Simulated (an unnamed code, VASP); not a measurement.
**Cu3N: VASP beside the unnamed code**

Aim: how closely do two programs agree when they are given the same cell, functional and k mesh?

Program: the unnamed code. Level of theory: plane waves, with VASP 6.6.1 beside it; relaxation of cell and atoms at PBE and relaxation of cell and atoms at PBE with D3(BJ). Results are calculated unless marked as measured.

## (1) Starting point

Symmetry: Pm-3m, No. 221, cubic system. The conventional cell has a = 3.814 Å, b = 3.814 Å, c = 3.814 Å, α = 90.00°, β = 90.00°, γ = 90.00°. Nearest to Cu lie 2 N at 1.91 Å. N has 6 Cu at 1.91 Å nearest. Farther neighbours and most contacts between anions are not listed.

## (2) VASP: relaxation of cell and atoms, PBE

The relaxed volume is the usual yardstick between codes: its relative difference is about their pressure difference at one cell divided by the bulk modulus.

Lines of VASP's logs that name or quote its potential files are left out.

Input file INCAR:

```
SYSTEM = Cu3N
PREC = Accurate
ENCUT = 560
EDIFF = 1E-06
NELM = 100
ISMEAR = -1
SIGMA = 0.05
LREAL = .FALSE.
ALGO = Normal
GGA = PE
NBANDS = 25
LASPH = .TRUE.
LORBIT = 11
LWAVE = .FALSE.
LCHARG = .FALSE.
KPAR = 2
IBRION = 2
NSW = 60
ISIF = 3
EDIFFG = -0.01
```

Input file POSCAR:

```
Cu3N
1.0
    3.8140000000      0.0000000000      0.0000000000
    0.0000000000      3.8140000000      0.0000000000
    0.0000000000      0.0000000000      3.8140000000
Cu N
3 1
Direct
    0.5000000000      0.0000000000      0.0000000000
    0.0000000000      0.5000000000      0.0000000000
    0.0000000000      0.0000000000      0.5000000000
    0.0000000000      0.0000000000      0.0000000000
```

Input file KPOINTS:

```
Automatic mesh
0
Gamma
6 6 6
0 0 0
```

PAW data sets: Cu and N (PBE family, release 64).

Command:

```
mpirun -np 2 vasp_std
```

Numbers of over 12 decimals in the logs are rounded to 6 here.

What it wrote:

```text
[banner, memory and clock lines left out]
running    2 mpi-ranks, on    1 nodes
 distrk:  each k-point on    1 cores,    2 groups
 distr:  one band on    1 cores,    1 groups

 POSCAR found type information on POSCAR CuN
 POSCAR found :  2 types and       4 ions
 LDA part: xc-table for (Slater+PW92), standard interpolation
 POSCAR, INCAR and KPOINTS ok, starting setup
 FFT: planning ... GRIDC
 FFT: planning ... GRID_SOFT
 FFT: planning ... GRID
 WAVECAR not read
 entering main loop
       N       E                     dE             d eps       ncg     rms          rms(c)
DAV:   1     0.299637002049E+03    0.29964E+03   -0.18531E+04  1008   0.255E+03
DAV:   2     0.137394394874E+02   -0.28590E+03   -0.27562E+03  1001   0.400E+02
DAV:   3    -0.216699613705E+02   -0.35409E+02   -0.34153E+02  1384   0.171E+02
DAV:   4    -0.229866227240E+02   -0.13167E+01   -0.13021E+01  1454   0.351E+01
DAV:   5    -0.229989220840E+02   -0.12299E-01   -0.12290E-01  1402   0.345E+00    0.158E+01
DAV:   6    -0.207896208509E+02    0.22093E+01   -0.42324E+01  1330   0.145E+02    0.102E+01
DAV:   7    -0.183771377768E+02    0.24125E+01   -0.10346E+01  1198   0.815E+01    0.255E+00
DAV:   8    -0.184039026593E+02   -0.26765E-01   -0.75057E-01  1341   0.665E+00    0.143E+00
DAV:   9    -0.183793402235E+02    0.24562E-01   -0.37922E-02  1358   0.286E+00    0.322E-01
DAV:  10    -0.183781966324E+02    0.11436E-02   -0.11926E-02  1388   0.176E+00    0.148E-01
DAV:  11    -0.183779557892E+02    0.24084E-03   -0.24013E-03  1540   0.835E-01    0.670E-02
DAV:  12    -0.183778719884E+02    0.83801E-04   -0.50515E-04  1529   0.240E-01    0.146E-02
DAV:  13    -0.183778761361E+02   -0.41477E-05   -0.53149E-05  1158   0.649E-02    0.105E-02
DAV:  14    -0.183778757865E+02    0.34960E-06   -0.46660E-06  1055   0.224E-02
   1 F= -.18377876E+02 E0= -.18377145E+02  d E =-.183779E+02
 curvature:   0.00 expect dE= 0.000E+00 dE for cont linesearch  0.000E+00
 trial: gam= 0.00000 g(F)=  0.000E+00 g(S)=  0.190E-01 ort = 0.000E+00 (trialstep = 0.100E+01)
 search vector abs. value=  0.190E-01
 bond charge predicted
       N       E                     dE             d eps       ncg     rms          rms(c)
DAV:   1    -0.188900205180E+02   -0.51214E+00   -0.76744E+00  1030   0.578E+01    0.566E+00
DAV:   2    -0.185654891198E+02    0.32453E+00   -0.43668E+00  1077   0.476E+01    0.247E+00
DAV:   3    -0.183988005787E+02    0.16669E+00   -0.80899E-01  1060   0.220E+01    0.102E+00
DAV:   4    -0.183858634012E+02    0.12937E-01   -0.18643E-02  1433   0.272E+00    0.467E-01
DAV:   5    -0.183816770178E+02    0.41864E-02   -0.36359E-03  1668   0.134E+00    0.724E-02
DAV:   6    -0.183815847140E+02    0.92304E-04   -0.94753E-04  1396   0.337E-01    0.233E-02
DAV:   7    -0.183815917562E+02   -0.70422E-05   -0.75235E-05  1360   0.854E-02    0.140E-02
DAV:   8    -0.183815956668E+02   -0.39106E-05   -0.74223E-06  1324   0.479E-02    0.354E-03
DAV:   9    -0.183815956361E+02    0.30712E-07   -0.64327E-07   524   0.199E-02
   2 F= -.18381596E+02 E0= -.18381186E+02  d E =-.371985E-02
 trial-energy change:   -0.003720  1 .order   -0.004542   -0.019043    0.009958
 step:   0.6164(harm=  0.6566)  dis= 0.00000  next Energy=   -18.383552 (dE=-0.568E-02)
 bond charge predicted
       N       E                     dE             d eps       ncg     rms          rms(c)
DAV:   1    -0.184620167389E+02   -0.80421E-01   -0.11093E+00  1039   0.214E+01    0.231E+00
DAV:   2    -0.184216208168E+02    0.40396E-01   -0.74380E-01  1069   0.198E+01    0.114E+00
DAV:   3    -0.183854162410E+02    0.36205E-01   -0.15243E-01  1076   0.972E+00    0.334E-01
DAV:   4    -0.183841290679E+02    0.12872E-02   -0.27727E-03  1413   0.603E-01    0.198E-01
DAV:   5    -0.183834727077E+02    0.65636E-03   -0.74926E-04  1648   0.699E-01    0.417E-02
DAV:   6    -0.183834318325E+02    0.40875E-04   -0.23464E-04  1451   0.249E-01    0.818E-03
DAV:   7    -0.183834311492E+02    0.68332E-06   -0.22404E-05  1204   0.458E-02    0.538E-03
DAV:   8    -0.183834298612E+02    0.12879E-05   -0.66309E-07   628   0.154E-02    0.171E-03
DAV:   9    -0.183834295200E+02    0.34125E-06   -0.38963E-07   503   0.103E-02
   3 F= -.18383430E+02 E0= -.18382915E+02  d E =-.555373E-02
 curvature:  -0.32 expect dE=-0.911E-05 dE for cont linesearch -0.911E-05
 trial: gam=-0.03696 g(F)=  0.944E-66 g(S)=  0.281E-04 ort = 0.732E-03 (trialstep = 0.923E+00)
 search vector abs. value=  0.417E-07
 reached required accuracy - stopping structural energy minimisation
```

OUTCAR, selected parts (step 2):

```text
ion  position               nearest neighbor table
   1  0.500  0.000  0.000-   4 1.91   4 1.91   2 2.70   3 2.70   2 2.70   2 2.70   3 2.70   3 2.70
                             3 2.70   2 2.70
   2  0.000  0.500  0.000-   4 1.91   4 1.91   1 2.70   3 2.70   1 2.70   3 2.70   3 2.70   3 2.70
                             1 2.70   1 2.70
   3  0.000  0.000  0.500-   4 1.91   4 1.91   1 2.70   1 2.70   2 2.70   2 2.70   2 2.70   2 2.70
                             1 2.70   1 2.70
   4  0.000  0.000  0.000-   1 1.91   2 1.91   3 1.91   3 1.91   2 1.91   1 1.91

  LATTYP: Found a simple cubic cell.
 ALAT       =     3.8140000000

 Subroutine GETGRP returns: Found 48 space group operations
 (whereof 48 operations were pure point group operations)

The static configuration has the point symmetry O_h .

 Found     20 irreducible k-points:

   k-points           NKPTS =     20   k-points in BZ     NKDIM =     20   number of bands    NBANDS=     25

   dimension x,y,z NGX =    30 NGY =   30 NGZ =   30
   dimension x,y,z NGXF=    60 NGYF=   60 NGZF=   60

   ENCUT  =  560.0 eV  41.16 Ry    6.42 a.u.   7.36  7.36  7.36*2*pi/ulx,y,z

   NELECT =      38.0000    total number of electrons

 k-points in reciprocal lattice and weights: Automatic mesh
   0.00000000  0.00000000  0.00000000       0.005
   0.16666667  0.00000000  0.00000000       0.028
   0.33333333  0.00000000  0.00000000       0.028
   0.50000000  0.00000000  0.00000000       0.014
   0.16666667  0.16666667  0.00000000       0.056
   0.33333333  0.16666667  0.00000000       0.111
   0.50000000  0.16666667  0.00000000       0.056
   0.33333333  0.33333333  0.00000000       0.056
   0.50000000  0.33333333  0.00000000       0.056
[...]
0.50000000  0.50000000  0.33333333       0.028
   0.50000000  0.50000000  0.50000000       0.005

 average (electrostatic) potential at core
       1 -66.5035       2 -66.5035       3 -66.5035       4 -65.0817

 E-fermi :   4.8785

 k-point     1 :       0.0000    0.0000    0.0000
  band No.  band energies     occupation
    ...
     15       2.4530      2.00000
     16       2.9694      2.00000
     17       2.9694      2.00000
     18       2.9694      2.00000
     19       3.0033      2.00000
     20       5.6989      0.00000
     21       9.9688      0.00000
     22       9.9688      0.00000
     23      11.3272      0.00000
     24      11.3272      0.00000
    ...

 k-point     2 :       0.1667    0.0000    0.0000
  band No.  band energies     occupation
    ...
     15       2.5568      2.00000
     16       2.9375      2.00000
     17       2.9695      2.00000
     18       3.0479      2.00000
     19       3.0479      2.00000
     20       5.9892      0.00000
     21       8.9816      0.00000
     22      10.1379      0.00000
     23      11.4532      0.00000
     24      11.4532      0.00000
    ...

 k-point     3 :       0.3333    0.0000    0.0000
  band No.  band energies     occupation
    ...
     15       2.5058      2.00000
     16       2.7608      2.00000
     17       2.9697      2.00000
     18       3.2533      2.00000
     19       3.2533      2.00000
     20       6.2958      0.00000
     21       8.1866      0.00000
     22      10.6779      0.00000
     23      11.7418      0.00000
     24      11.7418      0.00000
    ...

  Total        0.0278847      0.0278847      0.0278847      0.0000000      0.0000000     -0.0000000
  in kB        0.7923682      0.7923682      0.7923682      0.0000000      0.0000000     -0.0000000
  external PRESSURE =       0.7923682 kB  Pullay stress =       0.0000000 kB

  energy-cutoff  :      560.00
  volume of cell :       56.38
      direct lattice vectors                 reciprocal lattice vectors
     3.834569700 -0.000000000  0.000000000     0.260785454  0.000000000  0.000000000
    -0.000000000  3.834569700  0.000000000     0.000000000  0.260785454  0.000000000
    -0.000000000 -0.000000000  3.834569700    -0.000000000 -0.000000000  0.260785454

 POSITION                                       TOTAL-FORCE (eV/Angst)
 -----------------------------------------------------------------------------------
      1.91728     -0.00000      0.00000         0.000000      0.000000      0.000000
     -0.00000      1.91728      0.00000         0.000000      0.000000      0.000000
     -0.00000     -0.00000      1.91728        -0.000000     -0.000000      0.000000
      0.00000      0.00000      0.00000         0.000000      0.000000      0.000000
 -----------------------------------------------------------------------------------
    total drift:                                0.000000      0.000000      0.000000

  FREE ENERGIE OF THE ION-ELECTRON SYSTEM (eV)
  ---------------------------------------------------
  free  energy   TOTEN  =       -18.3834295200 eV

  energy  without entropy=      -18.3823999672  energy(sigma->0) =      -18.38291474

 reached required accuracy - stopping structural energy minimisation

 total charge
# of ion       s       p       d       tot
------------------------------------------
    1        0.419   0.368   9.224  10.010
    2        0.419   0.368   9.224  10.010
    3        0.419   0.368   9.224  10.010
    4        1.202   2.506   0.000   3.708
--------------------------------------------------
tot          2.459   3.609  27.671  33.739

[... 3 further parts left out ...]
```

This run has no spin polarisation, although Cu can carry a moment. The run keeps the 48 symmetry operations of its start, so it cannot find a distortion of lower symmetry.

## (3) the unnamed code: relaxation of cell and atoms, PBE

The unnamed code runs on its default PAW (the set named soft_2) files.

The same cell, functional, mesh and smearing now go to the unnamed code, which takes its cutoff from its data sets.

Input file input.yaml:

```yaml
crystal:
  lattice:
    - [3.814, 0.0, 0.0]
    - [0.0, 3.814, 0.0]
    - [0.0, 0.0, 3.814]
  atoms:
    - { symbol: Cu, position: [0.5, 0.0, 0.0] }
    - { symbol: Cu, position: [0.0, 0.5, 0.0] }
    - { symbol: Cu, position: [0.0, 0.0, 0.5] }
    - { symbol: "N", position: [0.0, 0.0, 0.0] }
hamiltonian:
  xc: pbe
  pseudopotentials: { kind: paw }
kpoints:
  mp_grid: { grid: [6, 6, 6] }
scf:
  occupations: { method: fermi_dirac, width: 0.05 }
relax:
  f_tol: 0.01
  max_steps: 60
  cell: { stress_tol: 0.05 }
output:
  forces: true
  stress: true
  write_density: true
  write_potential: true
  elf: true
  volumetric_format: npy
```

Command:

```
dft run input.yaml --threads 4 --pin off --max-ram 9216MiB --backend cpu --events-out ev --progress --plain --runs-dir out
```

What it wrote:

```text
Engine: dft, aarch64-unknown-linux-gnu
Pseudopotentials: kind: paw
Pseudopotential: Cu, paw, valence charge 19, recommended cutoff 420 eV (normal), Cu.paw
Pseudopotential: N, paw, valence charge 5, recommended cutoff 420 eV (normal), N.paw
Functional definition: PBE
  parameter kappa = 0.804
  parameter beta = 0.066725
  exchange = pbe_x(kappa = kappa, mu = beta*pi^2/3)
  correlation = pbe_c(beta = beta)
Crystal: 4 atoms, lattice volume = 55.481 Å³
Basis set: ecut = 420 eV, 1045 PW (Γ), exchange–correlation on 54×54×54 points (8 copies of the dense FFT grid, shifted against one another)
Bands: 38, of which v1, the nominal top of the filled ones, is band 31 counted from 1 (30 counted from 0)
Symmetry: 48 space group operations
Space group: Pm-3m (ITA 221), of the structure as read, at distance tolerance 3.8e-5 Å
k-points: 20 of 216
Non-local potential: Cu, projectors of the file, l = 0: 3, l = 1: 2, l = 2: 3, l = 3: 1
Non-local potential: N, projectors of the file, l = 0: 2, l = 1: 2, l = 2: 1
PAW form: soft (Blöchl's): semilocal exchange-correlation on the pseudo side does not see the compensation charge
PAW one-centre angular grid: Cu, 590 points (default); XC on 64 Gauss nodes
PAW one-centre angular grid: N, 110 points (default); XC on 64 Gauss nodes
Initial density: superposition of atomic densities (neutral atoms: chi_scale 0, normalization atom), corrected by the library's trained network
Initial wavefunctions: pseudopotential atomic-orbital guess
Functional: x = pbe(κ = 0.804, μ = 0.219515), c = pbe(β = 0.066725)
SCF iter   1: F=—  HF=-20258.323980 eV  |F-HF|=—  |Δ(HF+E_count)|=         —  Δρ=3.72e-3  dr2=4.05e-3  ethr=1.77e-3  ⟨swp⟩=6.2  Hψ=2674  notcnv=0  defer=5
preconditioner: auto → Resta (q_TF=auto, 2.779 Å⁻¹)  ε∞=11.1  [insulator: Δε(μ)=0.200 eV  Ē_g=9.687 eV  σ=0.050 eV  W_gap=0.76  n_scr=18 (ndim 8)  ℏωp=30.7 eV  f_vac=0.125  D(μ)=0.15/eV (n_scr^D=0)  ε∞_Penn≈11.1]
SCF iter   2: F=—  HF=-20258.324218 eV  |F-HF|=—  |Δ(HF+E_count)|=   2.38e-4  Δρ=2.02e-3  dr2=8.45e-4  ethr=6.53e-6  ⟨swp⟩=2.0  Hψ=1391  notcnv=0  defer=11
SCF iter   3: F=—  HF=-20258.323992 eV  |F-HF|=—  |Δ(HF+E_count)|=   2.26e-4  Δρ=1.15e-3  dr2=4.19e-4  ethr=1.36e-6  ⟨swp⟩=2.0  Hψ=1289  notcnv=0  defer=11
SCF iter   4: F=—  HF=-20258.323993 eV  |F-HF|=—  |Δ(HF+E_count)|=   1.10e-6  Δρ=4.25e-4  dr2=5.03e-5  ethr=6.76e-7  ⟨swp⟩=2.2  Hψ=906  notcnv=0  defer=11
SCF iter   5: F=—  HF=-20258.323994 eV  |F-HF|=—  |Δ(HF+E_count)|=   4.96e-7  Δρ=1.68e-4  dr2=8.57e-6  ethr=8.11e-8  ⟨swp⟩=2.0  Hψ=1048  notcnv=0  defer=11
SCF iter   6: F=—  HF=-20258.324000 eV  |F-HF|=—  |Δ(HF+E_count)|=   6.75e-6  Δρ=3.55e-5  dr2=7.23e-7  ethr=1.38e-8  ⟨swp⟩=2.1  Hψ=1036  notcnv=0  defer=11
SCF iter   7: F=—  HF=-20258.324001 eV  |F-HF|=—  |Δ(HF+E_count)|=   9.36e-7  Δρ=1.85e-5  dr2=2.01e-7  ethr=1.17e-9  ⟨swp⟩=2.0  Hψ=1007  notcnv=0  defer=11
SCF iter   8: F=-20258.324002 eV  HF=-20258.324002 eV  |F-HF|=1.29e-8  |Δ(HF+E_count)|=   2.44e-7  Δρ=3.42e-6  dr2=1.35e-8  ethr=1.61e-10  ⟨swp⟩=8.1  Hψ=4547  notcnv=0
SCF 1 converged in 8 iterations: F = -20258.324002 eV  dr2 = 1.35e-8
  greatest PAW one-centre occupation: 1.000 electrons in one spin orbital (limit 2), on the Cu atom at site 0 (counted from 0), in its partial waves of l = 0
relax step   1: F+E_penalty+E_count = -20258.32400154 eV  Δ(F+E_penalty+E_count) = +0.000e0 eV  max|allowed force component| = 3.363e-29 eV/Å  Δτ_max = 0.0000 Å  P = +1.356 GPa  Ω = 55.481 Å³  (8 SCF iters, dr2 threshold 1.00e-7 eV, accepted)
[...]
relax step   2: F+E_penalty+E_count = -20258.32536171 eV  Δ(F+E_penalty+E_count) = -1.360e-3 eV  max|allowed force component| = 8.349e-30 eV/Å  Δτ_max = 0.0000 Å  P = +0.768 GPa  Ω = 55.748 Å³  energy of the carried Pulay correction = -4.105e-4 eV  (6 SCF iters, dr2 threshold 4.00e-7 eV, accepted)
[...]
relax step   3: F+E_penalty+E_count = -20258.32568051 eV  Δ(F+E_penalty+E_count) = -3.188e-4 eV  max|allowed force component| = 1.128e-28 eV/Å  Δτ_max = 0.0000 Å  P = +0.014 GPa  Ω = 56.102 Å³  energy of the carried Pulay correction = -9.501e-4 eV  (6 SCF iters, dr2 threshold 4.00e-7 eV, accepted)
[...]
relax step   4: F+E_penalty+E_count = -20258.32669614 eV  Δ(F+E_penalty+E_count) = -1.016e-3 eV  max|allowed force component| = 4.917e-29 eV/Å  Δτ_max = 0.0000 Å  P = +0.031 GPa  Ω = 56.102 Å³  stress off target by 3.07e-2 GPa  SCF on the basis re-selected at this cell (its energy is not comparable with the rows above)  (8 SCF iters)
basis re-selected at this cell: Δ(F+E_penalty+E_count) = -1.016e-3 eV, ΔP = +0.017 GPa vs the last step (what re-selecting the basis moved, of the pressure what is left beyond the Pulay correction that the steps carried, after the strain that the cell walked since its last selection, with what the two solves' SCF thresholds leave and, on support functions, any second-order correction that the steps lacked; it is no m [...]
SCF converged after 8 iterations
Free energy (F): -20258.326696 eV
Harris-Foulkes:  -20258.326696 eV  (|F-HF|=0.00e0)
Internal energy: -20258.325338 eV  (E = F + TS)
E sigma→0 (E₀):  -20258.326017 eV
Entropy (-TS):   -0.001358 eV (-0.339 meV/atom)
Fermi energy:    11.106101 eV
--- Per-component energies (eV) ---
  E_band       = -1398.069777
  E_kinetic    = 1027.294660
  E_local      = -15504.816492  (includes V_loc(G=0)·N_el)
  E_nonlocal   = 1226.472578
  E_hartree    = 6830.078902
  E_xc         = -324.892827
  E_vxc        = -417.920136  (∫ρ·V_xc dr)
  E_paw        = -5124.070556  (= ΣΔE_a)
  E_vpaw       = -1389.259484  (= ΣTr[D̂ρ^β])
  E_aug_tail   = 0.000953  (compensation charges beyond the density's cutoff)
  E_ewald      = -8388.392556
  E_smearing   = -0.001358  (= −TS)
  E_closure    = -0.000000  (closes the sum)
  Σ components = -20258.326696   (vs F -20258.326696, Δ=0.00e0)
--- Forces (eV/Å), atoms counted from 1 ---
  atom   1  Cu     0.00000000     0.00000000     0.00000000
  atom   2  Cu    -0.00000000     0.00000000     0.00000000
  atom   3  Cu     0.00000000    -0.00000000    -0.00000000
  atom   4  N     -0.00000000    -0.00000000    -0.00000000
  max |Σ_I F_I| component: 4.94e-29 eV/Å
--- Stress (GPa, compression-positive) ---
        0.030729      -0.000000      -0.000000
       -0.000000       0.030729      -0.000000
       -0.000000      -0.000000       0.030729
  P = ⅓ Tr σ = 0.0307 GPa (0.307 kbar)
--- Band table (eV; the first three rows and the last of 20) ---
  k-point 0: bands = [... 27 lower, 9.2158, 9.2158, 9.2158, 9.2621, 11.9604, 16.2004, 16.2004, 17.5404, ... 3 higher]
  k-point 1: bands = [... 27 lower, 9.1949, 9.2159, 9.2916, 9.2916, 12.2470, 15.2059, 16.3679, 17.6682, ... 3 higher]
  k-point 2: bands = [... 27 lower, 9.0142, 9.2161, 9.4905, 9.4905, 12.5431, 14.4206, 16.9043, 17.9640, ... 3 higher]
  k-point 19: bands = [... 27 lower, 9.1778, 10.9930, 10.9930, 10.9930, 11.8144, 11.8144, 11.8144, 17.1348, ... 3 higher]
--- Relaxed structure (3 steps of the walk, 3 accepted, 1 SCFs on fresh bases) ---
  F+E_penalty+E_count = -20258.32669614 eV   max|allowed force component| = 4.917e-29 eV/Å   (the final SCF, on the basis selected at the relaxed cell)
  cell:  # Å, volume = 56.1018 Å³
    - [3.828180, 0, 0]
    - [0, 3.828180, 0.0]
    - [0, 0.0, 3.828180]
  atoms:
    - { symbol: Cu, position: [0.500000, 0, 0] }
    - { symbol: Cu, position: [0, 0.500000, 0] }
    - { symbol: Cu, position: [0, 0, 0.500000] }
    - { symbol: N, position: [0, 0, 0] }
```

Run time: 3.1 s. Hardware: 4 threads of Arm Neoverse V1, shared host; peak memory 0.37 GiB; 11 s of CPU time.

## (4) Side by side

Known differences besides the PAW data sets themselves: both relaxations stop at a tolerance, which leaves soft axes loose, and VASP keeps its plane-wave basis; the data sets hold 62 valence electrons in the unnamed code (default PAW (the set named soft_2) files) and 38 in VASP; the cutoff is 420 eV in the unnamed code and 560 eV in VASP; the unnamed code adds a Pulay correction to the stress that steers its cell, VASP none. Total energies have different zeros and are not compared.

The two programs side by side:

| quantity | unnamed code | VASP | difference |
| --- | --- | --- | --- |
| volume (Å³) | 56.10 | 56.38 | -0.50 % |
| edge a after relaxation, in the typed setting (Å) | 3.828 | 3.835 | -0.17 % |

The walks stopped with 0.03 GPa left in the unnamed code and 0.08 GPa in VASP; each walk ends within a tolerance, so the volume difference is uncertain by about these residues over the bulk modulus, most in soft cells.

[end of part 1 of 2]

[Lines on the potential files, build, host, timing and source positions are cut from VASP's logs without a mark.]

[Logs are printed without paths, hosts, clocks, repeated set-up lines and the standing remarks that a program may print on its own settings, such as how far it seeks lower states.]

[Hosts, paths, dates, database ids (printed as entryN), source tags and the programs' standing remarks are cut or masked in the printed files.]
